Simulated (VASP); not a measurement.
# SrC2 (I4/mmm) in VASP: further runs

Runs on SrC2. Level: PBEsol. Tasks: relaxation of cell and atoms.

All numbers are computed with VASP 6.6.1; they aren't measurements. Logs are shortened: lines on timing, memory, paths and dates and some standing lists are left out, and cuts for length are marked.

### Step 1. The cell of the first run

It takes space group I4/mmm (No. 139, tetragonal). Conventional cell: a = 4.114 Å, b = 4.114 Å, c = 6.766 Å, α = 90.00°, β = 90.00°, γ = 90.00°. Sr (site symmetry 4/mmm) has 10 C at 2.79 to 2.97 Å within 3.7 Å. C (site symmetry 4mm) has 1 C at 1.19 Å within 1.6 Å.

### Step 2. Relaxation of cell and atoms, PBEsol, target pressure 4 GPa, at which the enthalpy is minimised

Contents of INCAR:

```
SYSTEM = SrC2
  ALGO = Normal
  EDIFF = 1E-7
  EDIFFG = -0.01
  ENCUT = 600
  GGA = PS
  GGA_COMPAT = .False.
  IBRION = 2
  ISIF = 3
  ISMEAR = 0
  LASPH = .True.
  LCHARG = .False.
  LREAL = .False.
  LWAVE = .False.
  NELM = 120
  NELMIN = 4
  NSW = 100
  PREC = Accurate
  PSTRESS = 40.0
  SIGMA = 0.01
```

Contents of KPOINTS:

```
k-points
0
Gamma
  6 6 6
  0 0 0
```

Contents of POSCAR:

```
SrC2
1.0
   -2.0571500000      2.0571500000      3.3830000000
    2.0571500000     -2.0571500000      3.3830000000
    2.0571500000      2.0571500000     -3.3830000000
Sr C
1 2
Direct
    0.0000000000      0.0000000000      0.0000000000
    0.4120000000      0.4120000000      0.0000000000
    0.5880000000      0.5880000000      0.0000000000
```

Potentials or basis: VASP PAW PBE potentials, release 64 (Sr_sv, C).

The run is started by

```sh
$ cat potpaw_PBE.64/Sr_sv/POTCAR potpaw_PBE.64/C/POTCAR > POTCAR
$ mpirun -np 1 vasp_std > vasp.out
```

OUTCAR:

```text
SYSTEM = SrC2
   EDIFF = 1E-7
   EDIFFG = -0.01
   ENCUT = 600
   GGA = PS
   IBRION = 2
   ISIF = 3
   ISMEAR = 0
   LASPH = .True.
   LREAL = .False.
   NELM = 120
   NELMIN = 4
   NSW = 100
   PREC = Accurate
   PSTRESS = 40.0

 ion  position               nearest neighbor table
   1  0.000  0.000  0.000-   2 2.79   3 2.79   3 2.97   2 2.97   3 2.97   3 2.97   3 2.97   2 2.97
                             2 2.97   2 2.97
   2  0.412  0.412  0.000-   3 1.19   1 2.79   1 2.97   1 2.97   1 2.97   1 2.97
   3  0.588  0.588  0.000-   2 1.19   1 2.79   1 2.97   1 2.97   1 2.97   1 2.97

  LATTYP: Found a body centered tetragonal cell.
 ALAT       =     4.1143000000
 C/A-ratio  =     1.6445081788

  Lattice vectors:

 A1 = (  -2.0571500000,   2.0571500000,   3.3830000000)
 A2 = (   2.0571500000,  -2.0571500000,   3.3830000000)
 A3 = (   2.0571500000,   2.0571500000,  -3.3830000000)

Analysis of symmetry for initial positions (statically):
=====================================================================
 Subroutine PRICEL returns:
 Original cell was already a primitive cell.

 Routine SETGRP: Setting up the symmetry group for a
 body centered tetragonal supercell.

 Subroutine GETGRP returns: Found 16 space group operations
 (whereof 16 operations were pure point group operations)
 out of a pool of 16 trial point group operations.

The static configuration has the point symmetry D_4h.

Analysis of symmetry for dynamics (positions and initial velocities):
=====================================================================
 Subroutine PRICEL returns:
 Original cell was already a primitive cell.

 Routine SETGRP: Setting up the symmetry group for a
 body centered tetragonal supercell.

 Subroutine GETGRP returns: Found 16 space group operations
 (whereof 16 operations were pure point group operations)
 out of a pool of 16 trial point group operations.

The dynamic configuration has the point symmetry D_4h.

 Subroutine INISYM returns: Found 16 space group operations
 (whereof 16 operations are pure point group operations),
 and found     1 'primitive' translations

----------------------------------------------------------------------------------------

                                     Primitive cell

  volume of cell :      57.2656

  direct lattice vectors                    reciprocal lattice vectors
    -2.057150000  2.057150000  3.383000000     0.000000000  0.243054712  0.147797813
     2.057150000 -2.057150000  3.383000000     0.243054712  0.000000000  0.147797813
     2.057150000  2.057150000 -3.383000000     0.243054712  0.243054712  0.000000000

  length of vectors
     4.461885391  4.461885391  4.461885391     0.284464033  0.284464033  0.343731270

  position of ions in fractional coordinates (direct lattice)
     0.000000000  0.000000000  0.000000000
     0.412000000  0.412000000  0.000000000
     0.588000000  0.588000000  0.000000000

  ion indices of the primitive-cell ions
   primitive index   ion index
                 1           1
                 2           2
                 3           3

----------------------------------------------------------------------------------------

 KPOINTS: k-points

Automatic generation of k-mesh.
 Grid dimensions read from file:
 generate k-points for:    6    6    6

 Generating k-lattice:

  Cartesian coordinates                     Fractional coordinates (reciprocal lattice)
     0.000000000  0.040509119  0.024632969     0.166666667  0.000000000 -0.000000000
     0.040509119  0.000000000  0.024632969     0.000000000  0.166666667 -0.000000000
     0.040509119  0.040509119  0.000000000     0.000000000  0.000000000  0.166666667

  Length of vectors
     0.047410672  0.047410672  0.057288545

  Shift w.r.t. Gamma in fractional coordinates (k-lattice)
     0.000000000  0.000000000  0.000000000

 Subroutine IBZKPT returns following result:
 ===========================================

 Found     30 irreducible k-points:

 Following reciprocal coordinates:
            Coordinates               Weight
  0.000000  0.000000  0.000000      1.000000
  0.166667  0.000000  0.000000      8.000000
  0.333333 -0.000000  0.000000      8.000000
  0.500000 -0.000000  0.000000      4.000000
  0.166667  0.166667  0.000000      8.000000
  0.333333  0.166667  0.000000     16.000000
[... 16 lines left out ...]
 -0.333333 -0.333333  0.166667      8.000000
 -0.166667 -0.333333  0.166667      8.000000
 [... further k-points ...]
   k-points           NKPTS =     30   k-points in BZ     NKDIM =     30   number of bands    NBANDS=     13
   number of dos      NEDOS =    301   number of ions     NIONS =      3
   total plane-waves  NPLWV =  46656
   dimension x,y,z NGX =    36 NGY =   36 NGZ =   36
   dimension x,y,z NGXF=    72 NGYF=   72 NGZF=   72
   ions per type =               1   2
   NGX,Y,Z   is equivalent  to a cutoff of  13.41, 13.41, 13.41 a.u.
   NGXF,Y,Z  is equivalent  to a cutoff of  26.83, 26.83, 26.83 a.u.
 SYSTEM =  SrC2
   PREC   = accura    normal or accurate (medium, high low for compatibility)
   ISTART =      0    job   : 0-new  1-cont  2-samecut
   ICHARG =      2    charge: 1-file 2-atom 10-const
   ISPIN  =      1    spin polarized calculation?
   LNONCOLLINEAR =      F non collinear calculations
   LSORBIT =      F    spin-orbit coupling
   LASPH  =      T    aspherical Exc in radial PAW
   ENCUT  =  600.0 eV  44.10 Ry    6.64 a.u.   8.91  8.91  8.91*2*pi/ulx,y,z
   NELM   =    120;   NELMIN=  4; NELMDL= -5     # of ELM steps
   EDIFF  = 0.1E-06   stopping-criterion for ELM
   LREAL  =      F    real-space projection
   EDIFFG = -.1E-01   stopping-criterion for IOM
   NSW    =    100    number of steps for IOM
   IBRION =      2    ionic relax: 0-MD 1-quasi-New 2-CG
   NFREE  =      1    steps in history (QN), initial steepest desc. (CG)
   ISIF   =      3    stress and relaxation
   ISYM   =      2    0-nonsym 1-usesym 2-fastsym
   POTIM  = 0.5000    time-step for ionic-motion
   TEBEG  =    0.0;   TEEND  =   0.0 temperature during run
   PSTRESS=   40.0 pullay stress
   NELECT =      18.0000    total number of electrons
   NUPDOWN=      -1.0000    fix difference up-down
   EMIN   =  10.00;   EMAX   =-10.00  energy-range for DOS
   EFERMI =   0.00;   METHOD = LEGACY
   ISMEAR =     0;   SIGMA  =   0.01  broadening in eV -4-tet -1-fermi 0-gaus
   EFERMI_NEDOS =   21; number of points for ismear=-14 and -15
   IALGO  =     38    algorithm
   IMIX   =      4    mixing-type and parameters
     AMIX     =   0.40;   BMIX     =  1.00
     AMIX_MAG =   1.60;   BMIX_MAG =  1.00
  volume/ion in A,a.u.               =      19.09       128.82
  Fermi-wavevector in a.u.,A,eV,Ry     =   1.113100  2.103455 16.857518  1.238993
  Thomas-Fermi vector in A             =   2.249682
   LORBIT       =      0    0 simple, 1 ext, 2 COOP (PROOUT), +10 PAW based schemes
   GGA     = PS    functional components
   LHFCALC =     F    Hartree Fock is set to
   AEXX    =    0.0000 exact exchange contribution
   IVDW    =     0    specifies the selected vdW correction
   LEPSILON=     F    determine dielectric tensor
   LRPA    =     F    only Hartree local field effects (RPA)
 conjugate gradient relaxation of ions
 non-spin polarized calculation
 Gauss-broadening in eV      SIGMA  =   0.01
  energy-cutoff  :      600.00
  volume of cell :       57.27
 maximum number of plane-waves:      1942
   NGX = 17   NGY = 17   NGZ = 17

--------------------------------------- Ionic step        1  -------------------------------------------

 number of electron      18.0000000 magnetization

 Free energy of the ion-electron system (eV)
  ---------------------------------------------------
  ext. energy  EPLUGINS =         0.00000000
  ---------------------------------------------------
  free energy    TOTEN  =       -20.59366588 eV

  energy without entropy =      -20.59366588  energy(sigma->0) =      -20.59366588

------------------------ aborting loop because EDIFF is reached ----------------------------------------

  FORCE on cell =-STRESS in cart. coord.  units (eV):
  Direction    XX          YY          ZZ          XY          YZ          ZX
  --------------------------------------------------------------------------------------
  -------------------------------------------------------------------------------------
  Total       -0.7479400     -0.7479400      7.2242587      0.0000000      0.0000000      0.0000000
  in kB      -20.9258652    -20.9258652    202.1203141      0.0000000      0.0000000      0.0000000
  external PRESSURE =      13.4228613 kB  Pullay stress =      40.0000000 kB
[... 100 lines left out ...]
  energy  without entropy=      -18.2946050587  energy(sigma->0) =      -18.29460506

  enthalpy is  TOTEN    =       -16.8499950880 eV   P V=        1.4446099707

 E-fermi :   0.6993     XC(G=0):  -9.1402

 val. band max:        0.5589185103   @ k =   0.5000   0.5000   0.5000
 cond. band min:       2.1196315591   @ k =   0.5000   0.5000   0.0000
 fundamental gap:      1.5607130488
 Fermi energy:         0.6992836270

 k-point     1 :       0.0000    0.0000    0.0000
  band No.  band energies     occupation
      1     -32.5595      2.00000
      2     -14.5668      2.00000
      3     -14.5668      2.00000
      4     -14.4572      2.00000
      5     -11.7832      2.00000
      6      -1.7446      2.00000
      7      -1.6010      2.00000
      8      -0.2662      2.00000
      9      -0.2662      2.00000
     10       4.0154      0.00000
     11       4.0154      0.00000
     12       5.1069      0.00000
     13       5.8393      0.00000
[... 356 lines left out ...]
      2     -14.7182      2.00000
      3     -14.5835      2.00000
      4     -14.5438      2.00000
      5     -11.5521      2.00000
      6      -3.1116      2.00000
      7      -0.8592      2.00000
      8      -0.6580      2.00000
      9       0.3311      2.00000
     10       4.8133      0.00000
     11       5.5358      0.00000
     12       5.6339      0.00000
     13       6.8904      0.00000

 [... further k-points ...]

[... ionic steps 4 to 12 ...]

--------------------------------------- Ionic step       13  -------------------------------------------

 number of electron      18.0000000 magnetization

------------------------ aborting loop because EDIFF is reached ----------------------------------------
[... 73 lines left out ...]
--------------------------------------- Ionic step       15  -------------------------------------------

 number of electron      18.0000000 magnetization

 Free energy of the ion-electron system (eV)
  ---------------------------------------------------
  ext. energy  EPLUGINS =         0.00000000
  ---------------------------------------------------
  free energy    TOTEN  =       -20.78977773 eV

  energy without entropy =      -20.78977773  energy(sigma->0) =      -20.78977773

 E-fermi :   1.1681     XC(G=0):  -9.5856

 val. band max:        1.1098565647   @ k =  -0.3333  -0.3333   0.3333
 cond. band min:       2.2892682420   @ k =   0.5000   0.5000   0.0000
 fundamental gap:      1.1794116773
 Fermi energy:         1.1680517463

 k-point     1 :       0.0000    0.0000    0.0000
  band No.  band energies     occupation
      1     -31.6939      2.00000
      2     -13.7147      2.00000
      3     -13.7147      2.00000
      4     -13.6090      2.00000
      5     -11.5032      2.00000
      6      -1.3203      2.00000
      7      -1.2301      2.00000
      8       0.2289      2.00000
      9       0.2289      2.00000
     10       4.3939      0.00000
     11       4.3939      0.00000
     12       5.5684      0.00000
     13       6.8218      0.00000
[... 402 lines left out ...]
  energy  without entropy=      -20.7897777290  energy(sigma->0) =      -20.78977773

  enthalpy is  TOTEN    =       -19.4943153326 eV   P V=        1.2954623965

 reached required accuracy - stopping structural energy minimisation
```

Run time: 2.3 min. Hardware: 1 thread of Intel Xeon 6975P-C (Granite Rapids), shared host; peak memory 0.22 GiB.

What came out:

```yaml
Free_energy: -20.7898 eV
Relaxed_volume: 17.30 Å³/atom
Relaxed_cell: a = 4.343 Å, b = 4.343 Å, c = 4.343 Å, α = 125.91°, β = 125.91°, γ = 80.03°
Space_group_after_relaxing_to_0.1_Å: I4/mmm (No. 139)
Energy_change_on_relaxing_the_run_minimises_the_enthalpy: -65.4 meV/atom
Ionic_steps: 15
Pressure_after_relaxing: 4.0 GPa
Largest_force_after_relaxing: 0.007 eV/Å
Band_gap_on_the_k_mesh: 1.18 eV (least direct gap 2.09 eV)
```

Forces in eV/Å, atoms in the order of the input:
```
Sr   0.000  0.000  0.000
C    0.000  0.000  0.007
C    0.000  0.000 -0.007
```

Step by step:
```csv
step,energy change (eV),largest force (eV/Å),pressure (GPa),volume (Å³)
1,0.0000,6.8208,5.34,57.27
2,5.4536,5.6550,-14.03,58.29
3,2.2991,9.4479,-14.27,57.86
4,0.2312,6.4440,-9.16,57.52
5,-0.1566,2.9765,-4.92,57.40
6,-0.2284,0.0747,-1.49,57.32
7,-0.2179,0.1330,2.87,53.07
8,-0.1972,0.1427,4.20,52.07
9,-0.1794,1.5028,2.33,51.85
10,-0.1971,0.2371,3.77,52.02
11,-0.1932,0.0141,4.12,51.77
12,-0.1936,0.0294,4.09,51.79
13,-0.1952,0.1006,4.16,51.85
14,-0.1942,0.0145,4.11,51.81
15,-0.1961,0.0071,3.98,51.89
```

Final structure:
```cif
data_structure
_symmetry_space_group_name_H-M 'P 1'
_symmetry_Int_Tables_number 1
_cell_length_a 4.3433
_cell_length_b 4.3433
_cell_length_c 4.3433
_cell_angle_alpha 125.912
_cell_angle_beta 125.912
_cell_angle_gamma 80.033
_cell_volume 51.89
loop_
_atom_site_label
_atom_site_type_symbol
_atom_site_fract_x
_atom_site_fract_y
_atom_site_fract_z
_atom_site_occupancy
Sr1 Sr 0.00000 0.00000 0.00000 1
C1 C 0.40538 0.40538 0.00000 1
C2 C 0.59462 0.59462 0.00000 1
```

Caveat: the cell is relaxed towards a set pressure, so the run minimises the enthalpy, not the energy; the PAW data sets were made with another functional, which shifts forces and pressure a little. A k mesh can miss the band edges.

(Continued in part 2 of 2.)
